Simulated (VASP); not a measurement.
# PbSe (Cmcm) in VASP: relaxation of cell and atoms with LDA

Aim: the relaxation of cell and atoms of PbSe with LDA.

Program: VASP 6.6.1. These are calculated values, not measurements. Logs are shortened: lines on timing, memory, paths and dates and some standing lists are left out, and cuts for length are marked.

### 1 The cell of the first run

It takes space group Cmcm (No. 63, orthorhombic). The conventional cell has a = 4.197 Å, b = 11.653 Å, c = 4.369 Å, α = 90.00°, β = 90.00°, γ = 90.00°. Within 3.7 Å of Pb (site symmetry m2m) lie 7 Se at 2.80 to 3.68 Å and 2 Pb at 3.67 Å. Within 3.9 Å of Se (site symmetry m2m) lie 7 Pb at 2.80 to 3.68 Å and 2 Se at 3.80 Å.

### 2 Relaxation of cell and atoms, LDA

Input file INCAR:

```
  PREC = Accurate
  ENCUT = 600
  EDIFF = 1E-6
  ISMEAR = 0
  SIGMA = 0.02
  LREAL = F
  LASPH = T
  NELM = 80
  ALGO = Normal
  ISIF = 3
  LWAVE = F
  LCHARG = F
  IBRION = 2
  NSW = 100
  EDIFFG = -0.005
```

Input file KPOINTS:

```
regular mesh
0
Gamma
  8 8 6
```

Input file POSCAR:

```
PbSe
1.0
    2.0985589122     -5.8265026857      0.0000000000
    2.0985589122      5.8265026857      0.0000000000
    0.0000000000      0.0000000000      4.3688956415
Pb Se
2 2
Direct
    0.6263835930      0.3736164070      0.7500000000
    0.3736164070      0.6263835930      0.2500000000
    0.8665324634      0.1334675366      0.7500000000
    0.1334675366      0.8665324634      0.2500000000
```

Potentials or basis: VASP PAW LDA potentials, release 64 (Pb_d, Se).

Launch:

```
$ cat potpaw_LDA.64/Pb_d/POTCAR potpaw_LDA.64/Se/POTCAR > POTCAR
$ mpirun -np 1 vasp_std > vasp.out
```

OUTCAR:

```text
PREC = Accurate
   ENCUT = 600
   EDIFF = 1E-6
   ISMEAR = 0
   LREAL = F
   LASPH = T
   NELM = 80
   ISIF = 3
   IBRION = 2
   NSW = 100
   EDIFFG = -0.005

 ion  position               nearest neighbor table
   1  0.626  0.374  0.750-   3 2.80   4 3.03   4 3.03   4 3.03   4 3.03   2 3.67   2 3.67
   2  0.374  0.626  0.250-   4 2.80   3 3.03   3 3.03   3 3.03   3 3.03   1 3.67   1 3.67
   3  0.867  0.133  0.750-   1 2.80   2 3.03   2 3.03   2 3.03   2 3.03
   4  0.133  0.867  0.250-   2 2.80   1 3.03   1 3.03   1 3.03   1 3.03

  LATTYP: Found a base centered orthorhombic cell.
 ALAT       =     4.1971178244
 B/A-ratio  =     2.7764303646
 C/A-ratio  =     1.0409275661

  Lattice vectors:

 A1 = (   2.0985589122,  -5.8265026857,   0.0000000000)
 A2 = (   2.0985589122,   5.8265026857,   0.0000000000)
 A3 = (   0.0000000000,   0.0000000000,   4.3688956415)

Analysis of symmetry for initial positions (statically):
=====================================================================
 Subroutine PRICEL returns:
 Original cell was already a primitive cell.

 Routine SETGRP: Setting up the symmetry group for a
 base centered orthorhombic supercell.

 Subroutine GETGRP returns: Found  8 space group operations
 (whereof  4 operations were pure point group operations)
 out of a pool of  8 trial point group operations.

The static configuration has the point symmetry C_2h.
 The point group associated with its full space group is D_2h.

Analysis of symmetry for dynamics (positions and initial velocities):
=====================================================================
 Subroutine PRICEL returns:
 Original cell was already a primitive cell.

 Routine SETGRP: Setting up the symmetry group for a
 base centered orthorhombic supercell.

 Subroutine GETGRP returns: Found  8 space group operations
 (whereof  4 operations were pure point group operations)
 out of a pool of  8 trial point group operations.

The dynamic configuration has the point symmetry C_2h.
 The point group associated with its full space group is D_2h.

 Subroutine INISYM returns: Found  8 space group operations
 (whereof  4 operations are pure point group operations),
 and found     1 'primitive' translations

----------------------------------------------------------------------------------------

                                     Primitive cell

  volume of cell :     106.8392

[... 101 lines left out ...]
   TEBEG  =    0.0;   TEEND  =   0.0 temperature during run
   PSTRESS=    0.0 pullay stress
   NELECT =      40.0000    total number of electrons
   NUPDOWN=      -1.0000    fix difference up-down
   EMIN   =  10.00;   EMAX   =-10.00  energy-range for DOS
   EFERMI =   0.00;   METHOD = LEGACY
   ISMEAR =     0;   SIGMA  =   0.02  broadening in eV -4-tet -1-fermi 0-gaus
   EFERMI_NEDOS =   21; number of points for ismear=-14 and -15
   IALGO  =     38    algorithm
   IMIX   =      4    mixing-type and parameters
     AMIX     =   0.40;   BMIX     =  1.00
     AMIX_MAG =   1.60;   BMIX_MAG =  1.00
  volume/ion in A,a.u.               =      26.71       180.25
  Fermi-wavevector in a.u.,A,eV,Ry     =   1.179916  2.229719 18.942068  1.392203
  Thomas-Fermi vector in A             =   2.316218
   LORBIT       =      0    0 simple, 1 ext, 2 COOP (PROOUT), +10 PAW based schemes
   GGA     = CA    functional components
   LHFCALC =     F    Hartree Fock is set to
   AEXX    =    0.0000 exact exchange contribution
   IVDW    =     0    specifies the selected vdW correction
   LEPSILON=     F    determine dielectric tensor
   LRPA    =     F    only Hartree local field effects (RPA)
 conjugate gradient relaxation of ions
 non-spin polarized calculation
 Gauss-broadening in eV      SIGMA  =   0.02
  energy-cutoff  :      600.00
  volume of cell :      106.84
 maximum number of plane-waves:      3588
 NGX is ok and might be reduce to    50
   NGX = 25   NGY = 25   NGZ = 17

--------------------------------------- Ionic step        1  -------------------------------------------

 number of electron      40.0000002 magnetization

 Free energy of the ion-electron system (eV)
  ---------------------------------------------------
  ext. energy  EPLUGINS =         0.00000000
  ---------------------------------------------------
  free energy    TOTEN  =       -18.74535588 eV

  energy without entropy =      -18.74535588  energy(sigma->0) =      -18.74535588

------------------------ aborting loop because EDIFF is reached ----------------------------------------

  FORCE on cell =-STRESS in cart. coord.  units (eV):
  Direction    XX          YY          ZZ          XY          YZ          ZX
  --------------------------------------------------------------------------------------
  -------------------------------------------------------------------------------------
  Total        0.1000475      0.1353332      0.0844920      0.0000000      0.0000000      0.0000000
  in kB        1.5003270      2.0294770      1.2670543      0.0000000      0.0000000      0.0000000
  external PRESSURE =       1.5989527 kB  Pullay stress =       0.0000000 kB
[... 215 lines left out ...]
--------------------------------------- Ionic step        7  -------------------------------------------

 number of electron      40.0000002 magnetization

 Free energy of the ion-electron system (eV)
  ---------------------------------------------------
  ext. energy  EPLUGINS =         0.00000000
  ---------------------------------------------------
  free energy    TOTEN  =       -18.74548622 eV

  energy without entropy =      -18.74548622  energy(sigma->0) =      -18.74548622

 E-fermi :   5.3360     XC(G=0): -10.1979

 val. band max:        5.1982341445   @ k =   0.2500   0.1250   0.0000
 cond. band min:       5.9921831832   @ k =   0.3750   0.3750   0.0000
 fundamental gap:      0.7939490388
 Fermi energy:         5.3359699494

 k-point     1 :       0.0000    0.0000    0.0000
  band No.  band energies     occupation
      1     -11.3972      2.00000
      2     -11.2888      2.00000
      3     -11.2793      2.00000
      4     -11.2514      2.00000
      5     -11.2305      2.00000
      6     -11.2302      2.00000
[... 637 lines left out ...]
     23       8.6389      0.00000
     24       9.9003      0.00000

 [... further k-points ...]

------------------------ aborting loop because EDIFF is reached ----------------------------------------

  FORCE on cell =-STRESS in cart. coord.  units (eV):
  Direction    XX          YY          ZZ          XY          YZ          ZX
  --------------------------------------------------------------------------------------
  -------------------------------------------------------------------------------------
  Total        0.0099315     -0.0118914      0.0072962      0.0000000      0.0000000      0.0000000
  in kB        0.1486469     -0.1779808      0.1092026      0.0000000      0.0000000      0.0000000
  external PRESSURE =       0.0266229 kB  Pullay stress =       0.0000000 kB
[... 19 lines left out ...]
  FREE ENERGIE OF THE ION-ELECTRON SYSTEM (eV)
  ---------------------------------------------------
  free  energy   TOTEN  =       -18.7454862217 eV

  energy  without entropy=      -18.7454862217  energy(sigma->0) =      -18.74548622

 reached required accuracy - stopping structural energy minimisation
```

CONTCAR:

```text
PbSe
   1.00000000000000
     2.0999066219915785   -5.8326448112810603    0.0000000000000000
     2.0999066219915785    5.8326448112810603    0.0000000000000000
     0.0000000000000000    0.0000000000000000    4.3699444210896594
  Pb              Se
     2     2
Direct
     0.6262418816795959    0.3737581183204040    0.7500000000000000
     0.3737581183204040    0.6262418816795959    0.2500000000000000
     0.8665917601667371    0.1334082398332627    0.7500000000000000
     0.1334082398332627    0.8665917601667371    0.2500000000000000

  0.00000000E+00  0.00000000E+00  0.00000000E+00
  0.00000000E+00  0.00000000E+00  0.00000000E+00
  0.00000000E+00  0.00000000E+00  0.00000000E+00
  0.00000000E+00  0.00000000E+00  0.00000000E+00
```

It took 16 min on 1 thread of Intel Xeon Platinum 8259CL at 2.50GHz (Skylake/Cascade Lake), shared host; peak memory 0.4 GiB.

Results:

| Item | Value |
| --- | --- |
| Free energy | -18.7455 eV |
| Relaxed volume | 26.76 Å³/atom |
| Relaxed cell | a = 6.199 Å, b = 6.199 Å, c = 4.370 Å, α = 90.00°, β = 90.00°, γ = 140.40° |
| Space group after relaxing (to 0.1 Å) | Cmcm (No. 63) |
| Energy gained by relaxing | 0.0 meV/atom |
| Ionic steps | 7 |
| Pressure after relaxing | 0.0 GPa |
| Band gap on the k mesh | 0.79 eV (least direct gap 0.94 eV) |

Forces in eV/Å, atoms in the order of the input:
```
Pb   0.000  0.001  0.000
Pb   0.000 -0.001  0.000
Se   0.000  0.003  0.000
Se   0.000 -0.003  0.000
```

The path:
```
step  energy change (eV)  largest force (eV/Å)  pressure (GPa)  volume (Å³)
   1              0.0000                0.0265            0.16       106.84
   2             -0.0001                0.0069           -0.04       107.25
   3             -0.0002                0.0082           -0.02       107.10
   4             -0.0002                0.0093            0.00       107.09
   5             -0.0002                0.0057            0.00       107.09
   6             -0.0002                0.0054            0.00       107.08
   7             -0.0001                0.0028            0.00       107.05
```

Final structure:
```yaml
crystal:
  lattice:
    - [2.09991, -5.83264, 0.00000]
    - [2.09991, 5.83264, 0.00000]
    - [0.00000, 0.00000, 4.36994]
  atoms:
    - { symbol: Pb, position: [0.62624, 0.37376, 0.75000] }
    - { symbol: Pb, position: [0.37376, 0.62624, 0.25000] }
    - { symbol: Se, position: [0.86659, 0.13341, 0.75000] }
    - { symbol: Se, position: [0.13341, 0.86659, 0.25000] }
```

Caveat: spin-orbit coupling is left out, which moves the levels of the heavy elements. A k mesh can miss the band edges.
